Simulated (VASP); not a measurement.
# LaSi2Pt2 (P4/nmm) in VASP: notebook, part 3 of 3

VASP 6.6.1. Earlier steps stand in the parts before.

**6. Single point, PBEsol**

This run uses another cell than the first one, of 18.30 Å³/atom.

Contents of INCAR:

```
PREC     = Accurate       # precision mode
ENCUT    = 520            # plane-wave cutoff, eV
EDIFF    = 1E-6           # SCF threshold, eV
ISMEAR   = -1             # smearing method
SIGMA    = 0.1            # smearing width, eV
LREAL    = False          # projectors in reciprocal space
LASPH    = True           # aspherical terms in the spheres
NELM     = 60             # most SCF steps
ALGO     = Normal         # electronic algorithm
ISIF     = 2              # what is computed and relaxed
LWAVE    = False          # write WAVECAR
LCHARG   = True           # write CHGCAR
GGA      = PS             # functional
LELF     = True           # ELF
LVHAR    = True         
NBANDS   = 50             # bands
```

Contents of KPOINTS:

```
Automatic mesh
0
Gamma
  6 6 3
```

Contents of POSCAR:

```
LaSi2Pt2
1.0
    4.3059400000      0.0000000000      0.0000000000
    0.0000000000      4.3059400000      0.0000000000
    0.0000000000      0.0000000000      9.8687500000
La Si Pt
2 4 4
Direct
    0.0000000000      0.5000000000      0.2560500000
    0.5000000000      0.0000000000      0.7439500000
    0.0000000000      0.0000000000      0.5000000000
    0.5000000000      0.5000000000      0.5000000000
    0.0000000000      0.5000000000      0.8718400000
    0.5000000000      0.0000000000      0.1281600000
    0.0000000000      0.0000000000      0.0000000000
    0.5000000000      0.5000000000      0.0000000000
    0.0000000000      0.5000000000      0.6204600000
    0.5000000000      0.0000000000      0.3795400000
```

Potentials or basis: VASP PAW PBE potentials, release 64 (La, Si, Pt).

The run is started by

```bash
$ cat potpaw_PBE.64/La/POTCAR potpaw_PBE.64/Si/POTCAR potpaw_PBE.64/Pt/POTCAR > POTCAR
$ mpirun -np 1 vasp_std > vasp.out
```

OUTCAR:

```text
PREC = Accurate
   ENCUT = 520
   EDIFF = 1E-6
   ISMEAR = -1
   LREAL = False
   LASPH = True
   NELM = 60
   ISIF = 2
   GGA = PS

 ion  position               nearest neighbor table
   1  0.000  0.500  0.256-   3 3.23   4 3.23   3 3.23   4 3.23  10 3.28  10 3.28  10 3.28  10 3.28
                             6 3.30   6 3.30   6 3.30   6 3.30   8 3.32   8 3.32   7 3.32   7 3.32
   2  0.500  0.000  0.744-   3 3.23   4 3.23   4 3.23   3 3.23   9 3.28   9 3.28   9 3.28   9 3.28
                             5 3.30   5 3.30   5 3.30   5 3.30   7 3.32   8 3.32   7 3.32   8 3.32
   3  0.000  0.000  0.500-   9 2.46  10 2.46   9 2.46  10 2.46   4 3.04   4 3.04   4 3.04   4 3.04
                             2 3.23   1 3.23   2 3.23   1 3.23
   4  0.500  0.500  0.500-   9 2.46  10 2.46  10 2.46   9 2.46   3 3.04   3 3.04   3 3.04   3 3.04
                             1 3.23   2 3.23   2 3.23   1 3.23
   5  0.000  0.500  0.872-   9 2.48   8 2.50   7 2.50   7 2.50   8 2.50   2 3.30   2 3.30   2 3.30
                             2 3.30
   6  0.500  0.000  0.128-  10 2.48   8 2.50   7 2.50   8 2.50   7 2.50   1 3.30   1 3.30   1 3.30
                             1 3.30
   7  0.000  0.000  0.000-   5 2.50   6 2.50   5 2.50   6 2.50   8 3.04   8 3.04   8 3.04   8 3.04
                             2 3.32   1 3.32   2 3.32   1 3.32
   8  0.500  0.500  0.000-   5 2.50   6 2.50   6 2.50   5 2.50   7 3.04   7 3.04   7 3.04   7 3.04
                             1 3.32   2 3.32   2 3.32   1 3.32
   9  0.000  0.500  0.620-   3 2.46   4 2.46   3 2.46   4 2.46   5 2.48   2 3.28   2 3.28   2 3.28
                             2 3.28
  10  0.500  0.000  0.380-   3 2.46   4 2.46   4 2.46   3 2.46   6 2.48   1 3.28   1 3.28   1 3.28
                             1 3.28

  LATTYP: Found a simple tetragonal cell.
 ALAT       =     4.3059400000
 C/A-ratio  =     2.2918921304

  Lattice vectors:

 A1 = (   4.3059400000,   0.0000000000,   0.0000000000)
 A2 = (   0.0000000000,   4.3059400000,   0.0000000000)
 A3 = (   0.0000000000,   0.0000000000,   9.8687500000)

Analysis of symmetry for initial positions (statically):
=====================================================================
 Subroutine PRICEL returns:
 Original cell was already a primitive cell.

 Routine SETGRP: Setting up the symmetry group for a
 simple tetragonal supercell.

 Subroutine GETGRP returns: Found 16 space group operations
 (whereof  8 operations were pure point group operations)
 out of a pool of 16 trial point group operations.

The static configuration has the point symmetry D_2d.
 The point group associated with its full space group is D_4h.

Analysis of symmetry for dynamics (positions and initial velocities):
=====================================================================
 Subroutine PRICEL returns:
 Original cell was already a primitive cell.

 Routine SETGRP: Setting up the symmetry group for a
 simple tetragonal supercell.

 Subroutine GETGRP returns: Found 16 space group operations
 (whereof  8 operations were pure point group operations)
 out of a pool of 16 trial point group operations.

The dynamic configuration has the point symmetry D_2d.
 The point group associated with its full space group is D_4h.

 Subroutine INISYM returns: Found 16 space group operations
 (whereof  8 operations are pure point group operations),
 and found     1 'primitive' translations

----------------------------------------------------------------------------------------

                                     Primitive cell

  volume of cell :     182.9777

  direct lattice vectors                    reciprocal lattice vectors
     4.305940000  0.000000000  0.000000000     0.232237328  0.000000000  0.000000000
[... 86 lines left out ...]
   NGXF,Y,Z  is equivalent  to a cutoff of  24.71, 24.71, 26.95 a.u.
 SYSTEM =  unknown system
   PREC   = accura    normal or accurate (medium, high low for compatibility)
   ISTART =      0    job   : 0-new  1-cont  2-samecut
   ICHARG =      2    charge: 1-file 2-atom 10-const
   ISPIN  =      1    spin polarized calculation?
   LNONCOLLINEAR =      F non collinear calculations
   LSORBIT =      F    spin-orbit coupling
   LASPH  =      T    aspherical Exc in radial PAW
   ENCUT  =  520.0 eV  38.22 Ry    6.18 a.u.   8.01  8.01 18.35*2*pi/ulx,y,z
   NELM   =     60;   NELMIN=  2; NELMDL= -5     # of ELM steps
   EDIFF  = 0.1E-05   stopping-criterion for ELM
   LREAL  =      F    real-space projection
   EDIFFG = 0.1E-04   stopping-criterion for IOM
   NSW    =      0    number of steps for IOM
   IBRION =     -1    ionic relax: 0-MD 1-quasi-New 2-CG
   NFREE  =      0    steps in history (QN), initial steepest desc. (CG)
   ISIF   =      2    stress and relaxation
   ISYM   =      2    0-nonsym 1-usesym 2-fastsym
   POTIM  = 0.5000    time-step for ionic-motion
   TEBEG  =    0.0;   TEEND  =   0.0 temperature during run
   PSTRESS=    0.0 pullay stress
   NELECT =      78.0000    total number of electrons
   NUPDOWN=      -1.0000    fix difference up-down
   EMIN   =  10.00;   EMAX   =-10.00  energy-range for DOS
   EFERMI =   0.00;   METHOD = LEGACY
   ISMEAR =    -1;   SIGMA  =   0.10  broadening in eV -4-tet -1-fermi 0-gaus
   EFERMI_NEDOS =   21; number of points for ismear=-14 and -15
   IALGO  =     38    algorithm
   IMIX   =      4    mixing-type and parameters
     AMIX     =   0.40;   BMIX     =  1.00
     AMIX_MAG =   1.60;   BMIX_MAG =  1.00
  volume/ion in A,a.u.               =      18.30       123.48
  Fermi-wavevector in a.u.,A,eV,Ry     =   1.232084  2.328301 20.654067  1.518031
  Thomas-Fermi vector in A             =   2.366868
   LORBIT       =      0    0 simple, 1 ext, 2 COOP (PROOUT), +10 PAW based schemes
   GGA     = PS    functional components
   LHFCALC =     F    Hartree Fock is set to
   AEXX    =    0.0000 exact exchange contribution
   IVDW    =     0    specifies the selected vdW correction
   LEPSILON=     F    determine dielectric tensor
   LRPA    =     F    only Hartree local field effects (RPA)
 non-spin polarized calculation
  energy-cutoff  :      520.00
  volume of cell :      182.98
 maximum number of plane-waves:      4992
   NGX = 17   NGY = 17   NGZ = 37

 number of electron      77.9999996 magnetization

 Free energy of the ion-electron system (eV)
  ---------------------------------------------------
  ext. energy  EPLUGINS =         0.00000000
  ---------------------------------------------------
  free energy    TOTEN  =       -73.26783601 eV

  energy without entropy =      -73.09134930  energy(sigma->0) =      -73.17959265

 E-fermi :   9.9127     XC(G=0): -11.6468

 val. band max:        9.8734189390   @ k =   0.3333   0.1667   0.0000
 cond. band min:       9.9132676767   @ k =   0.5000   0.1667   0.3333
 fundamental gap:      0.0398487377
 Fermi energy:         9.9127220221

 k-point     1 :       0.0000    0.0000    0.0000
  band No.  band energies     occupation
      1     -22.2646      2.00000
      2     -22.2618      2.00000
      3      -6.4003      2.00000
      4      -6.2189      2.00000
      5      -5.9628      2.00000
      6      -5.9628      2.00000
[... 1049 lines left out ...]
     49      12.5709      0.00000
     50      12.5876      0.00000

------------------------ aborting loop because EDIFF is reached ----------------------------------------

  FORCE on cell =-STRESS in cart. coord.  units (eV):
  Direction    XX          YY          ZZ          XY          YZ          ZX
  --------------------------------------------------------------------------------------
  -------------------------------------------------------------------------------------
  Total       -3.7778675     -3.7778675     -3.7805484      0.0000000      0.0000000      0.0000000
  in kB      -33.0795211    -33.0795211    -33.1029955      0.0000000      0.0000000      0.0000000
  external PRESSURE =     -33.0873459 kB  Pullay stress =       0.0000000 kB

 VOLUME and BASIS-vectors are now :
 -----------------------------------------------------------------------------
  energy-cutoff  :      520.00
  volume of cell :      182.98
      direct lattice vectors                 reciprocal lattice vectors
     4.305940000  0.000000000  0.000000000     0.232237328  0.000000000  0.000000000
     0.000000000  4.305940000  0.000000000     0.000000000  0.232237328  0.000000000
     0.000000000  0.000000000  9.868750000     0.000000000  0.000000000  0.101329956

 POSITION                                       TOTAL-FORCE (eV/Angst)
 -----------------------------------------------------------------------------------
      0.00000      2.15297      2.52689         0.000000      0.000000     -0.068908
      2.15297      0.00000      7.34186        -0.000000      0.000000      0.068908
      0.00000      0.00000      4.93438        -0.000000      0.000000     -0.000000
      2.15297      2.15297      4.93438        -0.000000      0.000000     -0.000000
      0.00000      2.15297      8.60397         0.000000      0.000000     -0.101950
      2.15297      0.00000      1.26478        -0.000000     -0.000000      0.101950
      0.00000      0.00000      0.00000        -0.000000      0.000000     -0.000000
      2.15297      2.15297      0.00000         0.000000     -0.000000     -0.000000
      0.00000      2.15297      6.12316        -0.000000     -0.000000     -0.023482
      2.15297      0.00000      3.74559        -0.000000      0.000000      0.023482
 -----------------------------------------------------------------------------------
    total drift:                                0.000000     -0.000000     -0.000000

  FREE ENERGIE OF THE ION-ELECTRON SYSTEM (eV)
  ---------------------------------------------------
  free  energy   TOTEN  =       -73.2678360059 eV

  energy  without entropy=      -73.0913493006  energy(sigma->0) =      -73.17959265
```

Wall time 2.6 min (1 thread of Intel Xeon 6975P-C (Granite Rapids), shared host); peak memory 0.36 GiB.

What came out:

- Free energy: -73.2678 eV
- Pressure: -3.3 GPa
- Largest force: 0.102 eV/Å
- Band gap on the k mesh: zero (bands 39 and 40 overlap by 2.19 eV)

Forces on the atoms (eV/Å):
```
La   0.000  0.000 -0.069
La   0.000  0.000  0.069
Si   0.000  0.000  0.000
Si   0.000  0.000  0.000
Si   0.000  0.000 -0.102
Si   0.000  0.000  0.102
Pt   0.000  0.000  0.000
Pt   0.000  0.000  0.000
Pt   0.000  0.000 -0.023
Pt   0.000  0.000  0.023
```

Caveat: the cell stands under tension; the PAW data sets were made with another functional, which shifts forces and pressure a little; spin-orbit coupling is left out, which moves the levels of the heavy elements.

**7. Summary**

| cell | gap on the mesh (eV) | pressure (GPa) | largest force (eV/Å) |
| --- | --- | --- | --- |
| a = 4.157, b = 4.157, c = 9.528 Å, 10 atoms | none | 16.5 | 0.74 |
| a = 4.195, b = 4.195, c = 9.616 Å, 10 atoms | none | 10.5 | 0.55 |
| a = 4.233, b = 4.233, c = 9.701 Å, 10 atoms | none | 5.2 | 0.38 |
| a = 4.270, b = 4.270, c = 9.786 Å, 10 atoms | none | 0.6 | 0.24 |
| a = 4.306, b = 4.306, c = 9.869 Å, 10 atoms | none | -3.3 | 0.10 |

Alike in all rows: task single point; level PBEsol; potentials or basis VASP PAW PBE potentials, release 64 (La, Si, Pt); no spin polarisation; k mesh 6 × 6 × 3; cutoff (eV) 520; smearing fermi-dirac 0.1 eV.

Caveats: the PAW data sets were made with another functional, which shifts forces and pressure a little; spin-orbit coupling is left out, which moves the levels of the heavy elements; the cell stands under pressure (at least some runs); the cell stands under tension (at least some runs).

Absolute energies hang on the potentials; compare differences alone.
